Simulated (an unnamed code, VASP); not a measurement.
# W in two plane-wave programs, part 2 of 2

Wanted: the spread between two codes on one cell, functional and k mesh. The structure shown is the start of the unnamed-code relaxation below; VASP solves that cell, so the two are compared at the walk's first step.

VASP 6.6.1 and the unnamed code.

So far: The structure; the unnamed code: relaxation, PBEsol.

In doubt: too few empty bands were carried (step 2), so the values of those runs are not to be relied on.

## Step 3: VASP: single point, PBEsol, start cell

Level of this step: PBEsol; plane waves and PAW (W) (VASP).

The same cell, functional, mesh and smearing now go to VASP, with its own data sets.

Lines of VASP's logs that name or quote its potential files are left out.

INCAR reads:

```
SYSTEM = W
PREC = Accurate
ENCUT = 520
EDIFF = 1E-06
NELM = 120
ISMEAR = -1
SIGMA = 0.05
LREAL = .FALSE.
ALGO = Normal
GGA = PS
NBANDS = 40
LASPH = .TRUE.
LORBIT = 11
LWAVE = .FALSE.
LCHARG = .FALSE.
ISIF = 2
GGA_COMPAT = .FALSE.
KPAR = 2
```

POSCAR reads:

```
W
1.0
    2.7407019351      0.0000000000      0.0000000000
   -3.6542692468      2.5839585647      0.0000000000
    0.0000000000      0.0000000000     36.1399638342
W
10
Direct
    0.0000003383      0.0000001685      0.7786384106
    0.9999997406      0.4999998907      0.7167187582
    0.0000003383      0.0000001685      0.6547991057
    0.9999997406      0.4999998907      0.5928794810
    0.0000003383      0.0000001685      0.5309598285
    0.9999997406      0.4999998907      0.4690401761
    0.0000003383      0.0000001685      0.4071205236
    0.9999997406      0.4999998907      0.3452008989
    0.0000003383      0.0000001685      0.2832812464
    0.9999997406      0.4999998907      0.2213615940
```

KPOINTS reads:

```
Automatic mesh
0
Gamma
18 18 1
0 0 0
```

The projector-augmented-wave data sets are W (PBE family, release 64).

Launch:

```sh
$ mpirun -np 2 vasp_std
```

Numbers of over 12 decimals in the logs are rounded to 6 here.

Output:

```text
[banner, memory and clock lines left out]
running    2 mpi-ranks, on    1 nodes
 distrk:  each k-point on    1 cores,    2 groups
 distr:  one band on    1 cores,    1 groups

 POSCAR found type information on POSCAR W
 POSCAR found :  1 types and      10 ions
|                                                                             |
|               ----> ADVICE to this user running VASP <----                  |
|                                                                             |
|     You enforced a specific xc type in the INCAR file but a different       |
|     [... a line on the potential file left out ...]
|     I HOPE YOU KNOW WHAT YOU ARE DOING!                                     |
|                                                                             |

 LDA part: xc-table for (Slater+PW92), standard interpolation
 POSCAR, INCAR and KPOINTS ok, starting setup
 FFT: planning ... GRIDC
 FFT: planning ... GRID_SOFT
 FFT: planning ... GRID
 WAVECAR not read
 entering main loop
       N       E                     dE             d eps       ncg     rms          rms(c)
DAV:   1     0.274079192464E+03    0.27408E+03   -0.24928E+04  7296   0.127E+03
DAV:   2    -0.106630133182E+03   -0.38071E+03   -0.35855E+03  9392   0.313E+02
DAV:   3    -0.141147784188E+03   -0.34518E+02   -0.32527E+02 10216   0.765E+01
DAV:   4    -0.143298038181E+03   -0.21503E+01   -0.20858E+01 11240   0.170E+01
DAV:   5    -0.143413604861E+03   -0.11557E+00   -0.11115E+00 11232   0.332E+00    0.643E+01
DAV:   6    -0.157654847872E+03   -0.14241E+02   -0.84200E+01 13808   0.386E+01    0.348E+01
DAV:   7    -0.772181763372E+03   -0.61453E+03   -0.79917E+03 14160   0.253E+02    0.182E+02
DAV:   8    -0.793461843233E+03   -0.21280E+02   -0.82527E+02  9272   0.149E+02    0.883E+01
DAV:   9    -0.186517566471E+03    0.60694E+03   -0.10863E+03 12616   0.904E+01    0.390E+01
DAV:  10    -0.153516939644E+03    0.33001E+02   -0.45749E+02 11344   0.817E+01    0.239E+01
DAV:  11    -0.145157568141E+03    0.83594E+01   -0.98851E+01 11528   0.347E+01    0.174E+01
DAV:  12    -0.138040678015E+03    0.71169E+01   -0.25178E+01 12160   0.129E+01    0.100E+01
DAV:  13    -0.136448316771E+03    0.15924E+01   -0.85079E+00 11336   0.752E+00    0.595E+00
DAV:  14    -0.136887865711E+03   -0.43955E+00   -0.10975E+00 10168   0.354E+00    0.649E+00
[...]
DAV:  31    -0.135512663052E+03    0.71705E-04   -0.15649E-04 11856   0.695E-02    0.583E-01
DAV:  32    -0.135512628160E+03    0.34892E-04   -0.62770E-05 11792   0.353E-02    0.508E-01
DAV:  33    -0.135512543350E+03    0.84809E-04   -0.57419E-05 12256   0.344E-02    0.407E-01
DAV:  34    -0.135512465276E+03    0.78075E-04   -0.61711E-05 11936   0.334E-02    0.309E-01
DAV:  35    -0.135512392416E+03    0.72860E-04   -0.73421E-05 11952   0.389E-02    0.200E-01
DAV:  36    -0.135512351910E+03    0.40505E-04   -0.78587E-05 11640   0.391E-02    0.927E-02
DAV:  37    -0.135512344887E+03    0.70235E-05   -0.34552E-05 11408   0.260E-02    0.444E-02
DAV:  38    -0.135512345360E+03   -0.47335E-06   -0.66610E-06  9272   0.116E-02
   1 F= -.13551235E+03 E0= -.13548456E+03  d E =-.555752E-01
```

From OUTCAR (step 3):

```text
ion  position               nearest neighbor table
   1  0.000  0.000  0.779-   2 2.74   2 2.74   2 3.16   2 3.16
   2  1.000  0.500  0.717-   1 2.74   3 2.74   1 2.74   3 2.74   1 3.16   3 3.16   1 3.16   3 3.16

  LATTYP: Found a base centered orthorhombic cell.
 ALAT       =     3.1646900000
 B/A-ratio  =     1.4142135624
 C/A-ratio  =    11.4197484854

 Subroutine GETGRP returns: Found  8 space group operations
 (whereof  4 operations were pure point group operations)

The static configuration has the point symmetry C_2v.
 The point group associated with its full space group is D_2h.

 Found     91 irreducible k-points:

   k-points           NKPTS =     91   k-points in BZ     NKDIM =     91   number of bands    NBANDS=     40

   dimension x,y,z NGX =    20 NGY =   36 NGZ =  270
   dimension x,y,z NGXF=    40 NGYF=   72 NGZF=  540

   ENCUT  =  520.0 eV  38.22 Ry    6.18 a.u.   5.10  8.32 67.20*2*pi/ulx,y,z

   NELECT =      60.0000    total number of electrons

 k-points in reciprocal lattice and weights: Automatic mesh
   0.00000000  0.00000000  0.00000000       0.003
   0.05555556 -0.00000000  0.00000000       0.006
   0.11111111 -0.00000000  0.00000000       0.006
   0.16666667  0.00000000  0.00000000       0.006
   0.22222222  0.00000000  0.00000000       0.006
   0.27777778 -0.00000000  0.00000000       0.006
   0.33333333  0.00000000  0.00000000       0.006
   0.38888889  0.00000000  0.00000000       0.006
   0.44444444  0.00000000  0.00000000       0.006
[...]
0.16666667  0.50000000  0.00000000       0.012
   0.22222222  0.50000000  0.00000000       0.012

 average (electrostatic) potential at core
       1 -42.4696       2 -42.5677       3 -42.5017       4 -42.5078       5 -42.4890
       6 -42.4890       7 -42.5078       8 -42.5017       9 -42.5677      10 -42.4696

 E-fermi :   2.8892

 k-point     1 :       0.0000    0.0000    0.0000
  band No.  band energies     occupation
    ...
     28       1.7343      2.00000
     29       1.8782      2.00000
     30       2.0384      2.00000
     31       2.5583      1.99733
     32       2.5845      1.99549
     33       3.1950      0.00440
     34       3.2597      0.00121
     35       3.5215      0.00001
     36       4.1206      0.00000
     37       4.4169      0.00000
    ...

 k-point     2 :       0.0556   -0.0000    0.0000
  band No.  band energies     occupation
    ...
     28       1.7307      2.00000
     29       1.9815      2.00000
     30       2.1980      2.00000
     31       2.4458      1.99972
     32       2.7952      1.73533
     33       3.0591      0.06465
     34       3.0904      0.03509
     35       3.7685      0.00000
     36       4.5604      0.00000
     37       4.6212      0.00000
    ...

 k-point     3 :       0.1111   -0.0000    0.0000
  band No.  band energies     occupation
    ...
     28       1.5069      2.00000
     29       1.9346      2.00000
     30       1.9858      2.00000
     31       2.3627      1.99995
     32       2.6063      1.99304
     33       3.1446      0.01203
     34       3.6510      0.00000
     35       3.8727      0.00000
     36       3.9457      0.00000
     37       4.3303      0.00000
    ...

  Total      -11.5074194    -11.9078238     -8.7523282     -0.5662573      0.0000000      0.0000000
  in kB      -72.0366416    -74.5431799    -54.7897241     -3.5447805      0.0000000      0.0000000
  external PRESSURE =     -67.1231819 kB  Pullay stress =       0.0000000 kB

  energy-cutoff  :      520.00
  volume of cell :      255.94
      direct lattice vectors                 reciprocal lattice vectors
     2.740701935  0.000000000  0.000000000     0.364870031  0.516004146  0.000000000
    -3.654269247  2.583958565  0.000000000     0.000000000  0.387003110  0.000000000
     0.000000000  0.000000000 36.139963834     0.000000000  0.000000000  0.027670199

 POSITION                                       TOTAL-FORCE (eV/Angst)
 -----------------------------------------------------------------------------------
      0.00000      0.00000     28.13996         0.000000      0.000000     -0.973941
      0.91357      1.29198     25.90219         0.000000      0.000000      0.716569
      0.00000      0.00000     23.66442         0.000000      0.000000     -0.038133
      0.91357      1.29198     21.42664         0.000000      0.000000      0.044808
      0.00000      0.00000     19.18887         0.000000      0.000000     -0.064879
      0.91357      1.29198     16.95110         0.000000      0.000000      0.064879
      0.00000      0.00000     14.71332         0.000000      0.000000     -0.044808
      0.91357      1.29198     12.47555         0.000000      0.000000      0.038133
      0.00000      0.00000     10.23777         0.000000      0.000000     -0.716569
      0.91357      1.29198      8.00000         0.000000      0.000000      0.973941
 -----------------------------------------------------------------------------------
    total drift:                               -0.000005     -0.000012     -0.000013

  FREE ENERGIE OF THE ION-ELECTRON SYSTEM (eV)
  ---------------------------------------------------
  free  energy   TOTEN  =      -135.5123453601 eV

  energy  without entropy=     -135.4567701724  energy(sigma->0) =     -135.48455777

 total charge
# of ion       s       p       d       tot
------------------------------------------
    1        0.666   0.532   4.038   5.235
    2        0.669   0.701   4.184   5.554
    3        0.669   0.712   4.185   5.566
    4        0.670   0.723   4.171   5.564
    5        0.670   0.723   4.172   5.565
    6        0.670   0.723   4.172   5.565
    7        0.670   0.723   4.171   5.564
    8        0.669   0.712   4.185   5.566
    9        0.669   0.701   4.184   5.554
   10        0.666   0.532   4.038   5.235
--------------------------------------------------
tot          6.686   6.780  41.500  54.966

[... 3 further parts left out ...]
```

The data set W keeps the semicore shell frozen, which is cheaper and a little less accurate.

## Step 4: Comparison

Known differences besides the potentials themselves: the data sets hold 140 valence electrons in the unnamed code (on its default PAW (the set named soft_2) files) and 60 in VASP; the cutoff is 420 eV in the unnamed code and 520 eV in VASP; the unnamed code makes its cores anew for this functional, VASP keeps those of its PBE data sets. Total energies have different zeros and are not compared.

Forces (eV/Å; atoms numbered as in POSCAR):

```csv
atom,"unnamed code x, y, z","VASP x, y, z"
W1,"0.000, 0.000, -0.815","0.000, 0.000, -0.974"
W2,"0.000, 0.000, 0.689","0.000, 0.000, 0.717"
W3,"0.000, 0.000, -0.035","0.000, 0.000, -0.038"
W4,"0.000, 0.000, 0.047","0.000, 0.000, 0.045"
W5,"0.000, 0.000, -0.067","0.000, 0.000, -0.065"
W6,"0.000, 0.000, 0.067","0.000, 0.000, 0.065"
W7,"0.000, 0.000, -0.047","0.000, 0.000, -0.045"
W8,"0.000, 0.000, 0.035","0.000, 0.000, 0.038"
W9,"0.000, 0.000, -0.689","0.000, 0.000, -0.717"
W10,"0.000, 0.000, 0.815","0.000, 0.000, 0.974"
```

The forces differ by 42 meV/Å r.m.s., which is 13.3 % of the r.m.s. force of 0.313 eV/Å (both taken over all components). VASP's last cycles still show a density residual of 4e-03, so its state may not be settled. Where the cell holds vacuum, a pressure given here is an average over it and none of the material.

## Step 5: Outcome

```json
{"r.m.s. force difference (single point, PBEsol, start cell)": "13 % of the r.m.s. force"}
```

**Reading.** The r.m.s. force difference is 13 % of the r.m.s. force (single point, PBEsol, start cell), beyond the 3 % picked in this series as the mark of a large difference. The data sets hold unlike numbers of valence electrons (140 in the unnamed code and 60 in VASP), so part of the differences may come from the potentials. What causes the difference of the single point, PBEsol, start cell pair stays open here. Such differences can come from data sets, numerical settings and the points named under the comparisons, not from the functional's error against experiment.

[Lines on the potential files, build, host, timing and source positions are cut from VASP's logs without a mark.]

[Logs are printed without paths, hosts, clocks, repeated set-up lines and the standing remarks that a program may print on its own settings, such as how far it seeks lower states.]

[Hosts, paths, dates, database ids (printed as entryN), source tags and the programs' standing remarks are cut or masked in the printed files.]

[VASP runs that did not converge can be left out without a line of their own.]
